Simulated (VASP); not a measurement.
# Mg2Zn (P-3m1) in VASP: further runs

Mg2Zn is run at these levels: PBEsol; tasks: single point.

All numbers are computed with VASP 6.6.1; they aren't measurements. Logs are shortened: lines on timing, memory, paths and dates and some standing lists are left out, and cuts for length are marked.

### Step 1. The cell of the first run

The structure is trigonal, space group P-3m1 (No. 164). The conventional cell has a = 3.033 Å, b = 3.033 Å, c = 14.901 Å, α = 90.00°, β = 90.00°, γ = 120.00°. Within 3.8 Å of Mg (site symmetry 3m) lie 3 Zn at 2.90 Å and 9 Mg at 3.03 to 3.26 Å. Mg (site symmetry 3m) has 12 Mg at 3.03 to 3.26 Å within 4.0 Å. Zn (site symmetry 3m) has 9 Zn at 2.70 to 3.03 Å and 3 Mg at 2.90 Å within 3.6 Å.

### Step 2. Single point, PBEsol

Input file INCAR:

```
SYSTEM = Mg2Zn
PREC = Accurate
ENCUT = 520
EDIFF = 1E-6
ISMEAR = 1
SIGMA = 0.15
LREAL = .FALSE.
LASPH = .TRUE.
NELM = 100
ALGO = Normal
ISIF = 2
LWAVE = .FALSE.
LCHARG = .TRUE.
GGA = PS
LELF = .TRUE.
LVHAR = .TRUE.
NBANDS = 25
```

Input file KPOINTS:

```
regular mesh
0
G
  9 9 2
  0 0 0
```

Input file POSCAR:

```
Mg2Zn
1.0
    3.0334918119      0.0000000000      0.0000000000
   -1.5167454093      2.6270809148      0.0000000000
    0.0000000000      0.0000000000     14.9014703353
Mg Zn
4 2
Direct
    0.6666666667      0.3333333333      0.7757830000
    0.3333333333      0.6666666667      0.5913800000
    0.6666666667      0.3333333333      0.4086200000
    0.3333333333      0.6666666667      0.2242170000
    0.3333333333      0.6666666667      0.9312360000
    0.6666666667      0.3333333333      0.0687640000
```

Potentials or basis: VASP PAW PBE potentials, release 64 (Mg, Zn).

Started as:

```sh
> cat potpaw_PBE.64/Mg/POTCAR potpaw_PBE.64/Zn/POTCAR > POTCAR
> mpirun -np 1 vasp_std > vasp.out
```

OUTCAR:

```text
SYSTEM = Mg2Zn
   PREC = Accurate
   ENCUT = 520
   EDIFF = 1E-6
   ISMEAR = 1
   LREAL = .FALSE.
   LASPH = .TRUE.
   NELM = 100
   ISIF = 2
   GGA = PS

 ion  position               nearest neighbor table
   1  0.667  0.333  0.776-   5 2.90   5 2.90   5 2.90   2 3.26   2 3.26   2 3.26
   2  0.333  0.667  0.591-   3 3.24   3 3.24   3 3.24   1 3.26   1 3.26   1 3.26
   3  0.667  0.333  0.409-   2 3.24   2 3.24   2 3.24   4 3.26   4 3.26   4 3.26
   4  0.333  0.667  0.224-   6 2.90   6 2.90   6 2.90   3 3.26   3 3.26   3 3.26
   5  0.333  0.667  0.931-   6 2.70   6 2.70   6 2.70   1 2.90   1 2.90   1 2.90
   6  0.667  0.333  0.069-   5 2.70   5 2.70   5 2.70   4 2.90   4 2.90   4 2.90

  LATTYP: Found a hexagonal cell.
 ALAT       =     3.0334918119
 C/A-ratio  =     4.9123159907

  Lattice vectors:

 A1 = (   3.0334918119,   0.0000000000,   0.0000000000)
 A2 = (  -1.5167454093,   2.6270809148,   0.0000000000)
 A3 = (   0.0000000000,   0.0000000000,  14.9014703353)

Analysis of symmetry for initial positions (statically):
=====================================================================
 Subroutine PRICEL returns:
 Original cell was already a primitive cell.

 Routine SETGRP: Setting up the symmetry group for a
 hexagonal supercell.

 Subroutine GETGRP returns: Found 12 space group operations
 (whereof 12 operations were pure point group operations)
 out of a pool of 24 trial point group operations.

The static configuration has the point symmetry D_3d.

Analysis of symmetry for dynamics (positions and initial velocities):
=====================================================================
 Subroutine PRICEL returns:
 Original cell was already a primitive cell.

 Routine SETGRP: Setting up the symmetry group for a
 hexagonal supercell.

 Subroutine GETGRP returns: Found 12 space group operations
 (whereof 12 operations were pure point group operations)
 out of a pool of 24 trial point group operations.

The dynamic configuration has the point symmetry D_3d.

 Subroutine INISYM returns: Found 12 space group operations
 (whereof 12 operations are pure point group operations),
 and found     1 'primitive' translations

----------------------------------------------------------------------------------------

                                     Primitive cell

  volume of cell :     118.7532

  direct lattice vectors                    reciprocal lattice vectors
     3.033491812  0.000000000  0.000000000     0.329653107  0.190325252  0.000000000
    -1.516745409  2.627080915  0.000000000     0.000000000  0.380650628  0.000000000
     0.000000000  0.000000000 14.901470335     0.000000000  0.000000000  0.067107472

  length of vectors
     3.033491812  3.033491515 14.901470335     0.380650591  0.380650628  0.067107472

  position of ions in fractional coordinates (direct lattice)
     0.666666667  0.333333333  0.775783000
     0.333333333  0.666666667  0.591380000
     0.666666667  0.333333333  0.408620000
     0.333333333  0.666666667  0.224217000
     0.333333333  0.666666667  0.931236000
     0.666666667  0.333333333  0.068764000

  ion indices of the primitive-cell ions
   primitive index   ion index
                 1           1
                 2           2
                 3           3
                 4           4
                 5           5
                 6           6

----------------------------------------------------------------------------------------

 KPOINTS: regular mesh

Automatic generation of k-mesh.
 Grid dimensions read from file:
 generate k-points for:    9    9    2

 Generating k-lattice:

  Cartesian coordinates                     Fractional coordinates (reciprocal lattice)
     0.036628123  0.021147250  0.000000000     0.111111111  0.000000000  0.000000000
     0.000000000  0.042294514  0.000000000     0.000000000  0.111111111  0.000000000
     0.000000000  0.000000000  0.033553736     0.000000000  0.000000000  0.500000000

  Length of vectors
     0.042294510  0.042294514  0.033553736

  Shift w.r.t. Gamma in fractional coordinates (k-lattice)
     0.000000000  0.000000000  0.000000000

 Subroutine IBZKPT returns following result:
 ===========================================

 Found     24 irreducible k-points:

 Following reciprocal coordinates:
            Coordinates               Weight
  0.000000  0.000000  0.000000      1.000000
  0.111111  0.000000  0.000000      6.000000
  0.222222  0.000000  0.000000      6.000000
  0.333333 -0.000000  0.000000      6.000000
  0.444444  0.000000  0.000000      6.000000
  0.111111  0.111111  0.000000      6.000000
[... 16 lines left out ...]
  0.333333  0.222222  0.500000     12.000000
  0.333333  0.333333  0.500000      2.000000
   k-points           NKPTS =     24   k-points in BZ     NKDIM =     24   number of bands    NBANDS=     25
   number of dos      NEDOS =    301   number of ions     NIONS =      6
   total plane-waves  NPLWV =  64512
   dimension x,y,z NGX =    24 NGY =   24 NGZ =  112
   dimension x,y,z NGXF=    48 NGYF=   48 NGZF=  224
   ions per type =               4   2
   NGX,Y,Z   is equivalent  to a cutoff of  13.15, 13.15, 12.50 a.u.
   NGXF,Y,Z  is equivalent  to a cutoff of  26.31, 26.31, 24.99 a.u.
 SYSTEM =  Mg2Zn
   PREC   = accura    normal or accurate (medium, high low for compatibility)
   ISTART =      0    job   : 0-new  1-cont  2-samecut
   ICHARG =      2    charge: 1-file 2-atom 10-const
   ISPIN  =      1    spin polarized calculation?
   LNONCOLLINEAR =      F non collinear calculations
   LSORBIT =      F    spin-orbit coupling
   LASPH  =      T    aspherical Exc in radial PAW
   ENCUT  =  520.0 eV  38.22 Ry    6.18 a.u.   5.64  5.64 27.71*2*pi/ulx,y,z
   NELM   =    100;   NELMIN=  2; NELMDL= -5     # of ELM steps
   EDIFF  = 0.1E-05   stopping-criterion for ELM
   LREAL  =      F    real-space projection
   EDIFFG = 0.1E-04   stopping-criterion for IOM
   NSW    =      0    number of steps for IOM
   IBRION =     -1    ionic relax: 0-MD 1-quasi-New 2-CG
   NFREE  =      0    steps in history (QN), initial steepest desc. (CG)
   ISIF   =      2    stress and relaxation
   ISYM   =      2    0-nonsym 1-usesym 2-fastsym
   POTIM  = 0.5000    time-step for ionic-motion
   TEBEG  =    0.0;   TEEND  =   0.0 temperature during run
   PSTRESS=    0.0 pullay stress
   NELECT =      32.0000    total number of electrons
   NUPDOWN=      -1.0000    fix difference up-down
   EMIN   =  10.00;   EMAX   =-10.00  energy-range for DOS
   EFERMI =   0.00;   METHOD = LEGACY
   ISMEAR =     1;   SIGMA  =   0.15  broadening in eV -4-tet -1-fermi 0-gaus
   EFERMI_NEDOS =   21; number of points for ismear=-14 and -15
   IALGO  =     38    algorithm
   IMIX   =      4    mixing-type and parameters
     AMIX     =   0.40;   BMIX     =  1.00
     AMIX_MAG =   1.60;   BMIX_MAG =  1.00
  volume/ion in A,a.u.               =      19.79       133.56
  Fermi-wavevector in a.u.,A,eV,Ry     =   1.057409  1.998213 15.212863  1.118114
  Thomas-Fermi vector in A             =   2.192681
   LORBIT       =      0    0 simple, 1 ext, 2 COOP (PROOUT), +10 PAW based schemes
   GGA     = PS    functional components
   LHFCALC =     F    Hartree Fock is set to
   AEXX    =    0.0000 exact exchange contribution
   IVDW    =     0    specifies the selected vdW correction
   LEPSILON=     F    determine dielectric tensor
   LRPA    =     F    only Hartree local field effects (RPA)
 non-spin polarized calculation
 Methfessel and Paxton  Order N= 1 SIGMA  =   0.15
  energy-cutoff  :      520.00
  volume of cell :      118.75
 maximum number of plane-waves:      3248
 NGX is ok and might be reduce to    24
   NGX = 11   NGY = 11   NGZ = 55

 number of electron      32.0000000 magnetization

 Free energy of the ion-electron system (eV)
  ---------------------------------------------------
  ext. energy  EPLUGINS =         0.00000000
  ---------------------------------------------------
  free energy    TOTEN  =        -9.79440058 eV

  energy without entropy =       -9.79110923  energy(sigma->0) =       -9.79330346

 E-fermi :   2.7117     XC(G=0):  -9.4515

 val. band max:        2.6964117695   @ k =   0.4444   0.1111   0.5000
 cond. band min:       2.7130416563   @ k =   0.3333   0.3333   0.0000
 fundamental gap:      0.0166298868
 Fermi energy:         2.7117421347

 k-point     1 :       0.0000    0.0000    0.0000
  band No.  band energies     occupation
      1      -6.1108      2.00000
      2      -5.0368      2.00000
      3      -4.6243      2.00000
      4      -4.6243      2.00000
      5      -4.5909      2.00000
      6      -4.5909      2.00000
[... 17 lines left out ...]
     24      14.9818      0.00000
     25      14.9818      0.00000

 k-point     2 :       0.1111    0.0000    0.0000
  band No.  band energies     occupation
      1      -5.8457      2.00000
      2      -4.9606      2.00000
      3      -4.6847      2.00000
      4      -4.6236      2.00000
      5      -4.6118      2.00000
      6      -4.5468      2.00000
[... 17 lines left out ...]
     24      12.3869      0.00000
     25      12.9411      0.00000

 k-point     3 :       0.2222    0.0000    0.0000
  band No.  band energies     occupation
      1      -5.1852      2.00000
      2      -4.8718      2.00000
      3      -4.7929      2.00000
      4      -4.6003      2.00000
      5      -4.5860      2.00000
      6      -4.4593      2.00000
[... 17 lines left out ...]
     24      10.4175      0.00000
     25      11.3526      0.00000

 k-point     4 :       0.3333   -0.0000    0.0000
  band No.  band energies     occupation
      1      -4.9601      2.00000
      2      -4.9077      2.00000
      3      -4.8685      2.00000
      4      -4.6150      2.00000
      5      -4.5038      2.00000
      6      -4.4331      2.00000
[... 17 lines left out ...]
     24       8.2603      0.00000
     25      10.1052      0.00000

 k-point     5 :       0.4444    0.0000    0.0000
  band No.  band energies     occupation
      1      -4.9866      2.00000
      2      -4.9624      2.00000
      3      -4.9285      2.00000
      4      -4.6327      2.00000
      5      -4.5346      2.00000
      6      -4.3234      2.00000
[... 17 lines left out ...]
     24       7.6262      0.00000
     25       9.5164      0.00000

 k-point     6 :       0.1111    0.1111    0.0000
  band No.  band energies     occupation
      1      -5.3629      2.00000
      2      -4.8774      2.00000
      3      -4.7121      2.00000
      4      -4.6953      2.00000
      5      -4.5981      2.00000
      6      -4.4762      2.00000
[... 17 lines left out ...]
     24      10.7217      0.00000
     25      10.9014      0.00000
[... 393 lines left out ...]
 k-point    21 :       0.4444    0.1111    0.5000
  band No.  band energies     occupation
      1      -4.9631      2.00000
      2      -4.9156      2.00000
      3      -4.9137      2.00000
      4      -4.6545      2.00000
      5      -4.5281      2.00000
      6      -4.3275      2.00000
[... 17 lines left out ...]
     24       7.6584      0.00000
     25       8.2561      0.00000

 k-point    22 :       0.2222    0.2222    0.5000
  band No.  band energies     occupation
      1      -4.8740      2.00000
      2      -4.8713      2.00000
      3      -4.7804      2.00000
      4      -4.6108      2.00000
      5      -4.6099      2.00000
      6      -4.4354      2.00000
[... 17 lines left out ...]
     24       6.6135      0.00000
     25       7.4062      0.00000

 k-point    23 :       0.3333    0.2222    0.5000
  band No.  band energies     occupation
      1      -4.9117      2.00000
      2      -4.8524      2.00000
      3      -4.8136      2.00000
      4      -4.6483      2.00000
      5      -4.5242      2.00000
      6      -4.4176      2.00000
[... 17 lines left out ...]
     24       6.3904      0.00000
     25       6.6601      0.00000

 k-point    24 :       0.3333    0.3333    0.5000
  band No.  band energies     occupation
      1      -4.8980      2.00000
      2      -4.8105      2.00000
      3      -4.8105      2.00000
      4      -4.5438      2.00000
      5      -4.5321      2.00000
      6      -4.5321      2.00000
[... 17 lines left out ...]
     24       6.1876      0.00000
     25       6.1876      0.00000

------------------------ aborting loop because EDIFF is reached ----------------------------------------

  FORCE on cell =-STRESS in cart. coord.  units (eV):
  Direction    XX          YY          ZZ          XY          YZ          ZX
  --------------------------------------------------------------------------------------
  -------------------------------------------------------------------------------------
  Total        0.4238887      0.4238886     -2.4095450      0.0000001     -0.0000000      0.0000000
  in kB        5.7189591      5.7189588    -32.5087462      0.0000011     -0.0000000      0.0000000
  external PRESSURE =      -7.0236094 kB  Pullay stress =       0.0000000 kB

 VOLUME and BASIS-vectors are now :
 -----------------------------------------------------------------------------
  energy-cutoff  :      520.00
  volume of cell :      118.75
      direct lattice vectors                 reciprocal lattice vectors
     3.033491812  0.000000000  0.000000000     0.329653107  0.190325252  0.000000000
    -1.516745409  2.627080915  0.000000000     0.000000000  0.380650628  0.000000000
     0.000000000  0.000000000 14.901470335     0.000000000  0.000000000  0.067107472

 POSITION                                       TOTAL-FORCE (eV/Angst)
 -----------------------------------------------------------------------------------
      1.51675      0.87569     11.56031         0.000000     -0.000000      0.026748
      0.00000      1.75139      8.81243         0.000000      0.000000      0.065439
      1.51675      0.87569      6.08904         0.000000      0.000000     -0.065439
      0.00000      1.75139      3.34116         0.000000      0.000000     -0.026748
      0.00000      1.75139     13.87679         0.000000      0.000000      0.085370
      1.51675      0.87569      1.02468        -0.000000     -0.000000     -0.085370
 -----------------------------------------------------------------------------------
    total drift:                                0.000000     -0.000000      0.000000

  FREE ENERGIE OF THE ION-ELECTRON SYSTEM (eV)
  ---------------------------------------------------
  free  energy   TOTEN  =        -9.7944005781 eV

  energy  without entropy=       -9.7911092348  energy(sigma->0) =       -9.79330346
```

Run time: 1.8 min. Hardware: 1 thread of Intel Xeon 8259CL, shared host; peak memory 0.28 GiB.

What came out:

* Free energy: -9.7944 eV
* Pressure: -0.7 GPa
* Largest force: 0.085 eV/Å
* Band gap on the k mesh: zero (bands 16 and 17 overlap by 2.62 eV)

Forces on the atoms (eV/Å):
```
Mg   0.000  0.000  0.027
Mg   0.000  0.000  0.065
Mg   0.000  0.000 -0.065
Mg   0.000  0.000 -0.027
Zn   0.000  0.000  0.085
Zn   0.000  0.000 -0.085
```

Caveat: the PAW data sets were made with another functional, which shifts forces and pressure a little.

### Step 3. Single point, PBEsol

This run uses another cell than the first one, of 20.20 Å³/atom.

Input file INCAR:

```
SYSTEM = Mg2Zn
ALGO = Normal
EDIFF = 1E-6
ENCUT = 520
GGA = PS
ISIF = 2
ISMEAR = 1
LASPH = .TRUE.
LCHARG = .FALSE.
LREAL = .FALSE.
LWAVE = .FALSE.
NBANDS = 25
NELM = 80
PREC = Accurate
SIGMA = 0.15
```

Input file KPOINTS:

```
k-points
0
G
  9 9 2
  0 0 0
```

Edit POSCAR of step 2 so:

```diff
@@ -2,5 +2,5 @@
 1.0
-    3.0334918119      0.0000000000      0.0000000000
-   -1.5167454093      2.6270809148      0.0000000000
-    0.0000000000      0.0000000000     14.9014703353
+    3.0539890000      0.0000000000      0.0000000000
+   -1.5269940000      2.6448320000      0.0000000000
+    0.0000000000      0.0000000000     15.0021590000
 Mg Zn
```

Potentials or basis: VASP PAW PBE potentials, release 64 (Mg, Zn).

Started as:

```sh
> cat potpaw_PBE.64/Mg/POTCAR potpaw_PBE.64/Zn/POTCAR > POTCAR
> mpirun -np 1 vasp_std > vasp.out
```

Wall time 99 s (1 thread of Intel Xeon 8259CL, shared host); peak memory 0.28 GiB.

The run converged. Its results:

* Free energy: -9.7775 eV
* Pressure: -1.5 GPa
* Largest force: 0.103 eV/Å
* Band gap on the k mesh: zero (bands 16 and 17 overlap by 2.63 eV)

Forces in eV/Å, atoms in the order of the input:
```
Mg   0.000  0.000  0.043
Mg   0.000  0.000  0.065
Mg   0.000  0.000 -0.065
Mg   0.000  0.000 -0.043
Zn   0.000  0.000  0.103
Zn   0.000  0.000 -0.103
```

Stress tensor (GPa, compression positive):
```
-0.27  0.00  0.00
 0.00 -0.27  0.00
 0.00  0.00 -4.07
```

Levels at points of the mesh, in eV from the Fermi level:
| k point | band 12 | band 13 | band 14 | band 15 | band 16 | band 17 | band 18 | band 19 | band 20 | band 21 |
| --- | --- | --- | --- | --- | --- | --- | --- | --- | --- | --- |
| (0.00, 0.00, 0.00) | -6.82 | -6.71 | -4.95 | -4.86 | -1.87 | -1.41 | 2.58 | 3.25 | 8.29 | 8.71 |
| (0.00, 0.00, 0.50) | -6.82 | -6.17 | -5.92 | -3.51 | -3.38 | 0.17 | 0.80 | 5.33 | 5.87 | 11.06 |

Caveat: the PAW data sets were made with another functional, which shifts forces and pressure a little.

### Step 4. Single point, PBEsol

This run uses another cell than the first one, of 20.60 Å³/atom.

Input file INCAR:

```
PREC = Accurate
ENCUT = 520
EDIFF = 1E-6
ISMEAR = 1
SIGMA = 0.15
LREAL = F
LASPH = T
NELM = 80
ALGO = Normal
ISIF = 2
LWAVE = F
LCHARG = T
GGA = PS
LELF = T
LVHAR = T
NBANDS = 25
```

Input file KPOINTS:

```
regular mesh
0
Gamma
  9 9 2
```

Edit POSCAR of step 3 so:

```diff
@@ -2,5 +2,5 @@
 1.0
-    3.0539890000      0.0000000000      0.0000000000
-   -1.5269940000      2.6448320000      0.0000000000
-    0.0000000000      0.0000000000     15.0021590000
+    3.0742146821      0.0000000000      0.0000000000
+   -1.5371068378      2.6623479542      0.0000000000
+    0.0000000000      0.0000000000     15.1015139418
 Mg Zn
```

Started as:

```sh
> cat potpaw_PBE.64/Mg/POTCAR potpaw_PBE.64/Zn/POTCAR > POTCAR
> mpirun -np 1 vasp_std > vasp.out
```

It took 1.7 min on 1 thread of Intel Xeon 8259CL, shared host; peak memory 0.27 GiB.

It converged, with:

| Quantity | Value |
| --- | --- |
| Free energy | -9.7486 eV |
| Pressure | -2.3 GPa |
| Largest force | 0.118 eV/Å |
| Band gap on the k mesh | zero (bands 16 and 17 overlap by 2.64 eV) |

Forces on the atoms (eV/Å):
```
Mg   0.000  0.000  0.056
Mg   0.000  0.000  0.064
Mg   0.000  0.000 -0.064
Mg   0.000  0.000 -0.056
Zn   0.000  0.000  0.118
Zn   0.000  0.000 -0.118
```

Stress tensor (GPa, compression positive):
```
-1.02  0.00  0.00
 0.00 -1.02  0.00
 0.00  0.00 -4.80
```

Levels at points of the mesh, in eV from the Fermi level:
```tsv
k point	band 12	band 13	band 14	band 15	band 16	band 17	band 18	band 19	band 20	band 21
(0.00, 0.00, 0.00)	-6.80	-6.63	-4.90	-4.81	-1.83	-1.42	2.55	3.19	8.19	8.59
(0.00, 0.00, 0.50)	-6.80	-6.10	-5.85	-3.47	-3.34	0.17	0.78	5.26	5.79	10.94
```

Caveat: the PAW data sets were made with another functional, which shifts forces and pressure a little.

[end of part 1 of 2]
